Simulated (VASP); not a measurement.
# CuRh2O4: magnetic orders, part 2 of 3

Wanted: the lowest of several collinear orders of CuRh2O4. The start is a cell from a database of measured crystal structures.

VASP 6.6.1, plane waves and PAW; the level of theory is named at each step.

Still holding for the runs below: The magnetic state follows from one typed start and may not be the lowest.

So far: Set-up; Magnetic order, start order ferro.

### Step 2. Magnetic order, start order ferro (continued)

Level of this step: PBE, DFT+U (Cu d 6 eV, Rh d 2 eV), spin-polarised, from parallel moments; plane waves and PAW (Cu, Rh_pv, O) (VASP).

Valence density in the ac plane of the conventional cell at fractional y = 0.000, with atoms of Cu and Rh and O within 0.2 Å of it. It is the smooth field of the valence electrons, not physical close to the nuclei.

Ten even steps from '_' (0 e/Å³) to '@' (14 e/Å³), each cell a mean:
```
##::__________________________..++
..______________________________..
__________________________________
______________..::..______________
______________--@@**..____________
______________--@@**..____________
____..::::..__..--::____..--..____
____..====..____________--++--____
____..::::______________..--..____
__________________________________
__________________________________
____..::--::__________..----..____
____..==**==..________--++++--____
____..==++==..________--++++--____
______::::..__________..::::..____
__________________________________
________________________..________
______..----..________::--::______
______..====..________--++--______
==..____::::__________..::..____--
@@--__________________________..##
```
Columns run along a (6.2 Å), rows up along c (7.9 Å), edges of the conventional cell, whose origin can differ from the input's. Atoms in or near the plane, at fractional coordinates: Cu at (0.00, 0.00), Cu at (0.50, 0.75), Rh at (0.25, 0.37), Rh at (0.75, 0.38), O at (0.28, 0.12), O at (0.72, 0.12), O at (0.78, 0.63), O at (0.22, 0.63).

The largest moment at the end is 0.61 μB, and the moments of the cell sum to 1.93 μB.

### Step 3. Magnetic order, start order antiferro

This step: PBE, DFT+U (Cu d 6 eV, Rh d 2 eV), spin-polarised, from moments of both signs; plane waves and PAW (Cu, Rh_pv, O) (VASP 6.6.1).

Contents of INCAR:

```
SYSTEM = CuRh2O4
PREC = Normal
ENCUT = 480
EDIFF = 1E-06
NELM = 150
ISMEAR = -1
SIGMA = 0.1
LREAL = .FALSE.
ALGO = Normal
GGA = PE
NBANDS = 87
ISPIN = 2
MAGMOM = 1 -1 1 1 -1 -1 0 0 0 0 0 0 0 0
LDAU = .TRUE.
LDAUTYPE = 2
LDAUL = 2 2 -1
LDAUU = 6 2 0
LDAUJ = 0 0 0
LDAUPRINT = 1
LASPH = .TRUE.
LMAXMIX = 4
LORBIT = 11
LWAVE = .FALSE.
LCHARG = .TRUE.
KPAR = 4
AMIX = 0.2
BMIX = 1E-04
AMIX_MAG = 0.8
BMIX_MAG = 1E-04
```

Contents of POSCAR:

```
CuRh2O4
1.0
   -3.0878000000      3.0878000000      3.9503000000
    3.0878000000     -3.0878000000      3.9503000000
    3.0878000000      3.0878000000     -3.9503000000
Cu Rh O
2 4 8
Direct
    0.0000000000      0.0000000000      0.0000000000
    0.7500000000      0.2500000000      0.5000000000
    0.8750000000      0.6250000000      0.2500000000
    0.3750000000      0.6250000000      0.2500000000
    0.3750000000      0.6250000000      0.7500000000
    0.3750000000      0.1250000000      0.7500000000
    0.5856000000      0.3663000000      0.2193000000
    0.1163000000      0.3970000000      0.2807000000
    0.1470000000      0.3663000000      0.7807000000
    0.1163000000      0.8356000000      0.7193000000
    0.1644000000      0.8837000000      0.2807000000
    0.6337000000      0.4144000000      0.7807000000
    0.6030000000      0.8837000000      0.7193000000
    0.6337000000      0.8530000000      0.2193000000
```

Contents of KPOINTS:

```
Automatic mesh
0
Gamma
6 6 6
0 0 0
```

Potentials, in the order of the species: Cu, Rh_pv and O (PBE family, release 64).

Command:

```sh
mpirun -np 4 vasp_std
```

The log of the run:

```text
[... set-up lines as in an earlier step ...]
 entering main loop
       N       E                     dE             d eps       ncg     rms          rms(c)
DAV:   1     0.187359355850E+04    0.18736E+04   -0.64232E+04 16804   0.183E+03
DAV:   2     0.172023530187E+03   -0.17016E+04   -0.15748E+04 17114   0.567E+02
DAV:   3    -0.685912070713E+02   -0.24061E+03   -0.21726E+03 16674   0.200E+02
DAV:   4    -0.851085460345E+02   -0.16517E+02   -0.15860E+02 19416   0.572E+01
DAV:   5    -0.857359688381E+02   -0.62742E+00   -0.62416E+00 19537   0.117E+01    0.511E+01
DAV:   6    -0.759325469220E+02    0.98034E+01   -0.22122E+01 22917   0.350E+01    0.345E+01
DAV:   7    -0.756752386217E+02    0.25731E+00   -0.12629E+01 23520   0.715E+01    0.275E+01
DAV:   8    -0.754580480071E+02    0.21719E+00   -0.37442E+00 24048   0.276E+01    0.195E+01
DAV:   9    -0.770801245891E+02   -0.16221E+01   -0.55439E+00 20160   0.558E+01    0.133E+01
DAV:  10    -0.759493358689E+02    0.11308E+01   -0.36033E+00 21992   0.507E+01    0.354E+00
DAV:  11    -0.760183086750E+02   -0.68973E-01   -0.66012E-01 24640   0.127E+01    0.185E+00
DAV:  12    -0.760632771325E+02   -0.44968E-01   -0.10019E-01 24776   0.343E+00    0.121E+00
DAV:  13    -0.761102853912E+02   -0.47008E-01   -0.41329E-02 23864   0.583E+00    0.832E-01
DAV:  14    -0.761232260516E+02   -0.12941E-01   -0.28722E-02 25664   0.311E+00    0.640E-01
DAV:  15    -0.761233169209E+02   -0.90869E-04   -0.12249E-02 25080   0.129E+00    0.365E-01
DAV:  16    -0.761227045675E+02    0.61235E-03   -0.39346E-03 21264   0.237E+00    0.122E-01
DAV:  17    -0.761230037735E+02   -0.29921E-03   -0.22114E-03 24002   0.333E-01    0.976E-02
DAV:  18    -0.761229189023E+02    0.84871E-04   -0.26489E-04 24960   0.209E-01    0.547E-02
DAV:  19    -0.761229152778E+02    0.36246E-05   -0.79784E-05 22737   0.109E-01    0.226E-02
DAV:  20    -0.761229512289E+02   -0.35951E-04   -0.43535E-05 22464   0.202E-01    0.163E-02
DAV:  21    -0.761229621193E+02   -0.10890E-04   -0.20908E-05 22344   0.832E-02    0.152E-02
DAV:  22    -0.761229641293E+02   -0.20100E-05   -0.10100E-05 21856   0.955E-02    0.465E-03
DAV:  23    -0.761229649818E+02   -0.85254E-06   -0.64386E-06 14903   0.136E-02
   1 F= -.76122965E+02 E0= -.76095073E+02  d E =-.557834E-01  mag=    -0.0000
```

The job ended after 4.7 min (4 MPI ranks of Intel Xeon Platinum 8488C (Sapphire Rapids), shared host; peak memory 2.9 GiB; 19 min of CPU time).

From OUTCAR (step 3):

```text
 Found     46 irreducible k-points:

   k-points           NKPTS =     46   k-points in BZ     NKDIM =     46   number of bands    NBANDS=     87

   NELECT =     130.0000    total number of electrons

atom =   1  type =  1  l = 2

 onsite density matrix

spin component  1

  0.9751  0.0000 -0.0000 -0.0000  0.0000
  0.0000  0.9805 -0.0000 -0.0000 -0.0000
 -0.0000 -0.0000  0.9732  0.0000 -0.0000
 -0.0000 -0.0000  0.0000  0.9805 -0.0000
  0.0000 -0.0000 -0.0000 -0.0000  0.9997

spin component  2

  0.9741  0.0000 -0.0000 -0.0000  0.0000
  0.0000  0.9785 -0.0000 -0.0000 -0.0001
 -0.0000 -0.0000  0.9711  0.0000 -0.0000
 -0.0000 -0.0000  0.0000  0.9785 -0.0001
  0.0000 -0.0001 -0.0000 -0.0001  0.3891

 occupancies and eigenvectors

  o =  0.3891  v =  0.0000  0.0000  0.0000  0.0000  0.0000 -0.0000 -0.0002 -0.0000 -0.0002 -1.0000      0.0000  0.0000  0.0000  0.0000  0.0000  0.0000  0.0000  0.0000  0.0000  0.0000
  o =  0.9711  v =  0.0000  0.0000  0.0000  0.0000  0.0000  0.0000  0.0001  1.0000 -0.0001 -0.0000      0.0000  0.0000  0.0000  0.0000  0.0000  0.0000  0.0000  0.0000  0.0000  0.0000
  o =  0.9732  v = -0.0000 -0.0000 -1.0000  0.0000 -0.0000  0.0000  0.0000  0.0000  0.0000  0.0000      0.0000  0.0000  0.0000  0.0000  0.0000  0.0000  0.0000  0.0000  0.0000  0.0000
  o =  0.9741  v =  0.0000  0.0000  0.0000  0.0000  0.0000 -1.0000  0.0002  0.0000 -0.0002  0.0000      0.0000  0.0000  0.0000  0.0000  0.0000  0.0000  0.0000  0.0000  0.0000  0.0000
  o =  0.9751  v =  1.0000 -0.0002 -0.0000  0.0002  0.0000  0.0000  0.0000  0.0000  0.0000  0.0000      0.0000  0.0000  0.0000  0.0000  0.0000  0.0000  0.0000  0.0000  0.0000  0.0000
  o =  0.9785  v =  0.0000  0.0000  0.0000  0.0000  0.0000 -0.0000 -0.7071  0.0000 -0.7071  0.0002      0.0000  0.0000  0.0000  0.0000  0.0000  0.0000  0.0000  0.0000  0.0000  0.0000
  o =  0.9785  v =  0.0000  0.0000  0.0000  0.0000  0.0000  0.0002  0.7071 -0.0001 -0.7071  0.0000      0.0000  0.0000  0.0000  0.0000  0.0000  0.0000  0.0000  0.0000  0.0000  0.0000
  o =  0.9805  v =  0.0000  0.7071 -0.0000  0.7071  0.0010  0.0000  0.0000  0.0000  0.0000  0.0000      0.0000  0.0000  0.0000  0.0000  0.0000  0.0000  0.0000  0.0000  0.0000  0.0000
  o =  0.9805  v = -0.0003 -0.7071  0.0001  0.7071  0.0000  0.0000  0.0000  0.0000  0.0000  0.0000      0.0000  0.0000  0.0000  0.0000  0.0000  0.0000  0.0000  0.0000  0.0000  0.0000
  o =  0.9997  v =  0.0000 -0.0007 -0.0000 -0.0007  1.0000  0.0000  0.0000  0.0000  0.0000  0.0000      0.0000  0.0000  0.0000  0.0000  0.0000  0.0000  0.0000  0.0000  0.0000  0.0000

atom =   2  type =  1  l = 2

 onsite density matrix

spin component  1

  0.9741 -0.0000 -0.0000  0.0000  0.0000
 -0.0000  0.9785  0.0000 -0.0000  0.0001
 -0.0000  0.0000  0.9711 -0.0000 -0.0000
  0.0000 -0.0000 -0.0000  0.9785  0.0001
  0.0000  0.0001 -0.0000  0.0001  0.3891

spin component  2

  0.9751 -0.0000 -0.0000  0.0000  0.0000
 -0.0000  0.9805  0.0000 -0.0000  0.0000
 -0.0000  0.0000  0.9732 -0.0000 -0.0000
  0.0000 -0.0000 -0.0000  0.9805  0.0000
  0.0000  0.0000 -0.0000  0.0000  0.9997

 occupancies and eigenvectors

  o =  0.3891  v = -0.0000 -0.0002  0.0000 -0.0002  1.0000  0.0000  0.0000  0.0000  0.0000  0.0000      0.0000  0.0000  0.0000  0.0000  0.0000  0.0000  0.0000  0.0000  0.0000  0.0000
  o =  0.9711  v = -0.0000  0.0001 -1.0000 -0.0001  0.0000  0.0000  0.0000  0.0000  0.0000  0.0000      0.0000  0.0000  0.0000  0.0000  0.0000  0.0000  0.0000  0.0000  0.0000  0.0000
  o =  0.9732  v =  0.0000  0.0000  0.0000  0.0000  0.0000 -0.0000  0.0000 -1.0000 -0.0000 -0.0000      0.0000  0.0000  0.0000  0.0000  0.0000  0.0000  0.0000  0.0000  0.0000  0.0000
  o =  0.9741  v =  1.0000  0.0002 -0.0000 -0.0002  0.0000  0.0000  0.0000  0.0000  0.0000  0.0000      0.0000  0.0000  0.0000  0.0000  0.0000  0.0000  0.0000  0.0000  0.0000  0.0000
  o =  0.9751  v =  0.0000  0.0000  0.0000  0.0000  0.0000  1.0000  0.0002 -0.0000 -0.0002 -0.0000      0.0000  0.0000  0.0000  0.0000  0.0000  0.0000  0.0000  0.0000  0.0000  0.0000
  o =  0.9785  v = -0.0000 -0.7071  0.0000 -0.7071 -0.0002  0.0000  0.0000  0.0000  0.0000  0.0000      0.0000  0.0000  0.0000  0.0000  0.0000  0.0000  0.0000  0.0000  0.0000  0.0000
  o =  0.9785  v =  0.0002 -0.7071 -0.0001  0.7071 -0.0000  0.0000  0.0000  0.0000  0.0000  0.0000      0.0000  0.0000  0.0000  0.0000  0.0000  0.0000  0.0000  0.0000  0.0000  0.0000
  o =  0.9805  v =  0.0000  0.0000  0.0000  0.0000  0.0000 -0.0000  0.7071  0.0000  0.7071 -0.0010      0.0000  0.0000  0.0000  0.0000  0.0000  0.0000  0.0000  0.0000  0.0000  0.0000
  o =  0.9805  v =  0.0000  0.0000  0.0000  0.0000  0.0000  0.0003 -0.7071 -0.0001  0.7071 -0.0000      0.0000  0.0000  0.0000  0.0000  0.0000  0.0000  0.0000  0.0000  0.0000  0.0000
  o =  0.9997  v =  0.0000  0.0000  0.0000  0.0000  0.0000 -0.0000  0.0007 -0.0000  0.0007  1.0000      0.0000  0.0000  0.0000  0.0000  0.0000  0.0000  0.0000  0.0000  0.0000  0.0000

atom =   3  type =  2  l = 2

 onsite density matrix

spin component  1

  0.4057  0.0000 -0.0000  0.0550 -0.0000
  0.0000  0.9075 -0.0508  0.0000  0.0012
 -0.0000 -0.0508  0.4134  0.0000 -0.0126
  0.0550  0.0000  0.0000  0.9124  0.0000
 -0.0000  0.0012 -0.0126  0.0000  0.9184

spin component  2

  0.4057 -0.0000 -0.0000  0.0550  0.0000
 -0.0000  0.9075 -0.0508 -0.0000  0.0012
 -0.0000 -0.0508  0.4134  0.0000 -0.0126
[...]
o =  0.9118  v =  0.0000  0.0004 -0.0872  0.9388  0.3331  0.0000  0.0000  0.0000  0.0000  0.0000      0.0000  0.0000  0.0000  0.0000  0.0000  0.0000  0.0000  0.0000  0.0000  0.0000
  o =  0.9183  v =  0.0000  0.0000  0.0000  0.0000  0.0000 -0.1068 -0.9943 -0.0001  0.0006 -0.0022      0.0000  0.0000  0.0000  0.0000  0.0000  0.0000  0.0000  0.0000  0.0000  0.0000
  o =  0.9183  v = -0.1068 -0.9943  0.0001 -0.0007  0.0032  0.0000  0.0000  0.0000  0.0000  0.0000      0.0000  0.0000  0.0000  0.0000  0.0000  0.0000  0.0000  0.0000  0.0000  0.0000
  o =  0.9196  v =  0.0000  0.0000  0.0000  0.0000  0.0000 -0.0002 -0.0023  0.0564 -0.3286  0.9428      0.0000  0.0000  0.0000  0.0000  0.0000  0.0000  0.0000  0.0000  0.0000  0.0000
  o =  0.9196  v = -0.0003 -0.0032 -0.0565  0.3292 -0.9426  0.0000  0.0000  0.0000  0.0000  0.0000      0.0000  0.0000  0.0000  0.0000  0.0000  0.0000  0.0000  0.0000  0.0000  0.0000

 E-fermi :   6.5722

 spin component 1
 k-point     1 :       0.0000    0.0000    0.0000
  band No.  band energies     occupation
    ...
     61       5.2479      1.00000
     62       5.7052      0.99983
     63       5.9513      0.99799
     64       5.9513      0.99799
     65       6.2836      0.94716
     66       6.7185      0.18807
     67       9.0343      0.00000
     68       9.0343      0.00000
     69       9.2575      0.00000
     70       9.3745      0.00000
    ...

 k-point     2 :       0.1667    0.0000   -0.0000
  band No.  band energies     occupation
    ...
     61       5.3268      1.00000
     62       5.7051      0.99983
     63       5.9108      0.99866
     64       5.9473      0.99807
     65       6.2536      0.96033
     66       6.7671      0.12465
     67       8.9487      0.00000
     68       8.9966      0.00000
     69       9.1999      0.00000
     70       9.3057      0.00000
    ...

 k-point     3 :       0.3333    0.0000    0.0000
  band No.  band energies     occupation
    ...
     61       5.4994      0.99998
     62       5.6641      0.99989
     63       5.8592      0.99920
     64       5.9089      0.99869
     65       6.1770      0.98115
     66       6.8699      0.04850
     67       8.7932      0.00000
     68       8.9205      0.00000
     69       9.0718      0.00000
     70       9.1147      0.00000
    ...

 k-point     4 :       0.5000   -0.0000    0.0000
  band No.  band energies     occupation
    ...
     61       5.5816      0.99995
     62       5.6165      0.99993
     63       5.8523      0.99925
     64       5.8564      0.99922
     65       6.1305      0.98808
     66       6.9237      0.02890
     67       8.7315      0.00000
     68       8.8921      0.00000
     69       8.9961      0.00000
     70       9.0310      0.00000
    ...

  Total        3.8973330      3.8973330      4.4590740     -0.0069916      0.0000000      0.0000000
  in kB       41.4466760     41.4466760     47.4205807     -0.0743535      0.0000000      0.0000000
  external PRESSURE =      43.4379776 kB  Pullay stress =       0.0000000 kB

 POSITION                                       TOTAL-FORCE (eV/Angst)
 -----------------------------------------------------------------------------------
      0.00000      0.00000      0.00000         0.000174      0.000174      0.000000
     -0.00000      3.08780      1.97515         0.000174      0.000174      0.000000
      0.00000      1.54390      4.93788         0.000005     -0.000048     -0.000021
      1.54390      0.00000      2.96272        -0.000048      0.000005      0.000021
      3.08780      1.54390      0.98758         0.000005     -0.000048      0.000021
      1.54390      3.08780     -0.98757        -0.000048      0.000005     -0.000021
      0.00000      1.35431      2.89399        -0.000346     -0.326480      0.146730
      1.73349      0.00000      0.91884         0.326286      0.000408      0.146733
      3.08780      1.73349     -1.05631         0.000408      0.326286      0.146733
      4.44211     -0.00000      0.91884        -0.326480     -0.000346      0.146730
      3.08780     -1.35431      3.03146         0.000408      0.326286     -0.146733
      1.73349      3.08780      1.05631         0.326286      0.000408     -0.146733
      3.08780      1.35431      3.03146        -0.000346     -0.326480     -0.146730
      1.35431     -0.00000      5.00661        -0.326480     -0.000346     -0.146730
 -----------------------------------------------------------------------------------
    total drift:                               -0.000012     -0.000012      0.000000

  FREE ENERGIE OF THE ION-ELECTRON SYSTEM (eV)
  ---------------------------------------------------
  free  energy   TOTEN  =       -76.1229649818 eV

  energy  without entropy=      -76.0671815385  energy(sigma->0) =      -76.09507326

 total charge
# of ion       s       p       d       tot
------------------------------------------
    1        0.339   0.368   9.180   9.887
    2        0.339   0.368   9.180   9.887
    3        0.328   6.309   7.065  13.702
    4        0.328   6.309   7.065  13.702
    5        0.328   6.309   7.065  13.702
    6        0.328   6.309   7.065  13.702
    7        1.560   3.424   0.000   4.984
    8        1.560   3.424   0.000   4.984
    9        1.560   3.424   0.000   4.984
   10        1.560   3.424   0.000   4.984
   11        1.560   3.424   0.000   4.984
   12        1.560   3.424   0.000   4.984
   13        1.560   3.424   0.000   4.984
   14        1.560   3.424   0.000   4.984
--------------------------------------------------
tot         14.470  53.369  46.620 114.458

 magnetization (x)
# of ion       s       p       d       tot
------------------------------------------
    1        0.001   0.010   0.618   0.628
    2       -0.001  -0.010  -0.618  -0.628
    3       -0.000  -0.000  -0.000  -0.000
    4       -0.000  -0.000  -0.000  -0.000
    5        0.000   0.000   0.000   0.000
    6        0.000   0.000   0.000   0.000
    7       -0.003  -0.035   0.000  -0.038
    8        0.003   0.035   0.000   0.038
    9       -0.003  -0.035   0.000  -0.038
   10        0.003   0.035   0.000   0.038
   11        0.003   0.035   0.000   0.038
   12       -0.003  -0.035   0.000  -0.038
   13        0.003   0.035   0.000   0.038
   14       -0.003  -0.035   0.000  -0.038
--------------------------------------------------
tot          0.000   0.000   0.000   0.000

[... 7 parts as in an earlier step ...]

[... 9 further parts left out ...]
```

The gap is read on the k-mesh alone, so it is an upper bound where the band edges lie off the mesh.

Numbers from this step:

| Property | Result |
| --- | --- |
| electronic cycles | 23 |
| free energy (TOTEN) | -76.1230 eV |
| energy at zero smearing | -76.0951 eV |
| Fermi energy | 6.572 eV |
| metallic | no |
| gap on the k-mesh | 0.4274 eV |
| least direct gap on the k-mesh | 0.4349 eV |

Spin moment in the PAW sphere by atom:

```csv
atom,spin moment in the PAW sphere (μB)
Cu1,0.628
Cu2,-0.628
Rh3,0.000
Rh4,0.000
Rh5,0.000
Rh6,0.000
O7,-0.038
O8,0.038
O9,-0.038
O10,0.038
O11,0.038
O12,-0.038
O13,0.038
O14,-0.038
```

Force by atom:

```csv
atom,x (eV/Å),y (eV/Å),z (eV/Å),size
Cu1,0.000,0.000,0.000,0.000
Cu2,0.000,0.000,0.000,0.000
Rh3,0.000,0.000,0.000,0.000
Rh4,0.000,0.000,0.000,0.000
Rh5,0.000,0.000,0.000,0.000
Rh6,0.000,0.000,0.000,0.000
O7,0.000,-0.326,0.147,0.358
O8,0.326,0.000,0.147,0.358
O9,0.000,0.326,0.147,0.358
O10,-0.326,0.000,0.147,0.358
O11,0.000,0.326,-0.147,0.358
O12,0.326,0.000,-0.147,0.358
O13,0.000,-0.326,-0.147,0.358
O14,-0.326,0.000,-0.147,0.358
```

Spin density in the ac plane of the conventional cell at fractional y = 0.000, with atoms of Cu and Rh and O within 0.2 Å of it.

Values in units of 1e-1 e/Å³, 11 rows by 16 columns, each cell a mean:
```
 3.4  2.6  0.5  0.0  0.0  0.0  0.0  0.0  0.0  0.0  0.0  0.0  0.0  0.1  1.6  3.3
 0.0  0.0  0.0  0.0  0.0  0.0 -0.2 -0.1 -0.1 -0.2 -0.1  0.0  0.0  0.0  0.0  0.0
 0.0  0.0  0.0  0.0  0.0 -0.2 -3.6 -8.1 -8.7 -6.1 -0.9  0.0  0.0  0.0  0.0  0.0
 0.0  0.0 -0.1 -0.6 -0.8 -0.1 -0.4 -1.0 -1.0 -0.8 -0.1 -0.5 -0.9 -0.2  0.0  0.0
 0.0  0.0 -0.3 -0.4 -0.1  0.0  0.0  0.0  0.0  0.0  0.0  0.0 -0.2 -0.4 -0.1  0.0
 0.0  0.0  0.0  0.0  0.0  0.0  0.0  0.0  0.0  0.0  0.0  0.0  0.0  0.0  0.0  0.0
 0.0  0.0  0.0  0.0  0.0  0.0  0.0  0.0  0.0  0.0  0.0  0.0  0.0  0.0  0.0  0.0
 0.0  0.0  0.0  0.0  0.0  0.0  0.0  0.0  0.0  0.0  0.0  0.0  0.0  0.0  0.0  0.0
 0.0  0.0  0.0  0.0  0.1  0.1  0.0  0.0  0.0  0.0  0.1  0.1  0.0  0.0  0.0  0.0
 0.0  0.0  0.0  0.4  0.7  0.4  0.1  0.0  0.0  0.0  0.2  0.6  0.6  0.1  0.0  0.0
 6.4  4.4  0.6  0.2  0.4  0.1  0.0  0.0  0.0  0.0  0.0  0.3  0.3  0.1  2.6  5.9
```
Columns run along a (6.2 Å), rows up along c (7.9 Å), edges of the conventional cell, whose origin can differ from the input's. Atoms in or near the plane, at fractional coordinates: Cu at (0.00, 0.00), Cu at (0.50, 0.75), Rh at (0.25, 0.37), Rh at (0.75, 0.38), O at (0.28, 0.12), O at (0.72, 0.12), O at (0.78, 0.63), O at (0.22, 0.63).

Valence density in the ac plane of the conventional cell at fractional y = 0.000, with atoms of Cu and Rh and O within 0.2 Å of it. It is the smooth field of the valence electrons, not physical close to the nuclei.

Values in e/Å³, 11 rows by 16 columns, each cell a mean:
```
 7  2  0  0  0  0  0  0  0  0  0  0  0  0  1  5
 0  0  0  0  0  0  0  1  1  1  0  0  0  0  0  0
 0  0  0  0  0  0  2 10 13  4  1  0  0  0  0  0
 0  1  2  5  4  1  1  3  4  1  1  3  5  4  1  0
 0  0  2  4  3  1  0  0  0  0  0  2  4  3  1  0
 0  0  1  1  1  1  0  0  0  0  1  1  1  1  0  0
 0  1  3  7  8  5  1  0  0  1  3  7  8  5  1  0
 0  0  2  4  5  3  1  0  0  0  2  4  5  3  1  0
 0  0  0  1  1  1  0  0  0  0  1  1  1  0  0  0
 1  0  1  3  6  5  1  0  0  1  3  6  5  1  0  0
10  4  1  1  2  1  0  0  0  0  1  2  2  1  2  8
```
Columns run along a (6.2 Å), rows up along c (7.9 Å), edges of the conventional cell, whose origin can differ from the input's. Atoms in or near the plane, at fractional coordinates: Cu at (0.00, 0.00), Cu at (0.50, 0.75), Rh at (0.25, 0.37), Rh at (0.75, 0.38), O at (0.28, 0.12), O at (0.72, 0.12), O at (0.78, 0.63), O at (0.22, 0.63).

The largest moment at the end is 0.63 μB, and the moments of the cell sum to 0.00 μB.

(Continued in part 3 of 3.)

[Lines on the potential files, build, host, timing and source positions are cut from VASP's logs without a mark.]

[Logs are printed without paths, hosts, clocks, repeated set-up lines and the standing remarks that a program may print on its own settings, such as how far it seeks lower states.]

[Hosts, paths, dates, database ids (printed as entryN), source tags and the programs' standing remarks are cut or masked in the printed files.]

[Runs that stopped without an error message from VASP are left out.]

[In band tables of VASP the shares of atoms and orbitals are scaled to a sum of 1 inside the atoms' spheres.]
